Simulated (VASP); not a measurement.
Write the native input for VASP 6.6.1 that does the following.

| Property | Result |
| --- | --- |
| Task | single point |
| Functional | PBE |
| Potentials or basis | VASP PAW PBE potentials, release 64 (Sr_sv, Ni, Si) |
| Cutoff | 520 eV |
| k mesh | 9 × 9 × 9 |
| Occupations | fermi-dirac, width 0.05 eV |
| Spin | collinear spin, ferromagnetic start |
| Starting moments | [0.0, 1.0, 0.0, 0.0, 0.0] μB |
| Further INCAR settings | ALGO = Normal; EDIFF = 1e-07; NBANDS = 28 |

The structure of SrSi3Ni lies in POSCAR:

```
SrSi3Ni
1.0
   -2.0861694700      2.0861694700      4.8907969900
    2.0861694700     -2.0861694700      4.8907969900
    2.0861694700      2.0861694700     -4.8907969900
Sr Ni Si
1 1 3
Direct
    0.6033150000      0.6052960000      0.0076610000
    0.2520990000      0.2399300000      0.0086610000
    0.8526340000      0.3530750000      0.5002820000
    0.3508220000      0.8447780000      0.4914670000
    0.0036610000      0.0139890000      0.0140460000
```

The cell comes from a database or a generator and needn't be the stable form of this composition.

The cell isn't the ideal one: atoms moved at random, drawn with an rms of 0.05 Å.

These files were run (other wordings do the same):

INCAR

```
SYSTEM = SrSi3Ni
PREC = Accurate
ENCUT = 520
EDIFF = 1E-7
ISMEAR = -1
SIGMA = 0.05
LREAL = .False.
LASPH = .True.
NELM = 100
ALGO = Normal
ISIF = 2
LWAVE = .False.
LCHARG = .False.
ISPIN = 2
MAGMOM = 0 1 0 0 0
LORBIT = 11
LMAXMIX = 4
GGA = PE
NBANDS = 28
```

KPOINTS

```
regular mesh
0
Gamma
  9 9 9
  0 0 0
```

Potentials or basis: VASP PAW PBE potentials, release 64 (Sr_sv, Ni, Si).

The run is started by

```sh
$ cat potpaw_PBE.64/Sr_sv/POTCAR potpaw_PBE.64/Ni/POTCAR potpaw_PBE.64/Si/POTCAR > POTCAR
$ mpirun -np 1 vasp_std > vasp.out
```

It gave:

The pressure is 1.6 GPa and the largest force is 0.422 eV/Å. The band gap on the k mesh is none (metal or under the smearing width), the net moment is 0.00 μB per cell and the valence electrons inside the program's atomic spheres are Sr 8.13; Ni 9.48; Si 1.60, 1.65.

It took 68 min on 1 thread of Intel(R) Xeon(R) Platinum 8488C (Sapphire Rapids), with other jobs on the host, peak memory 1.3 GiB.
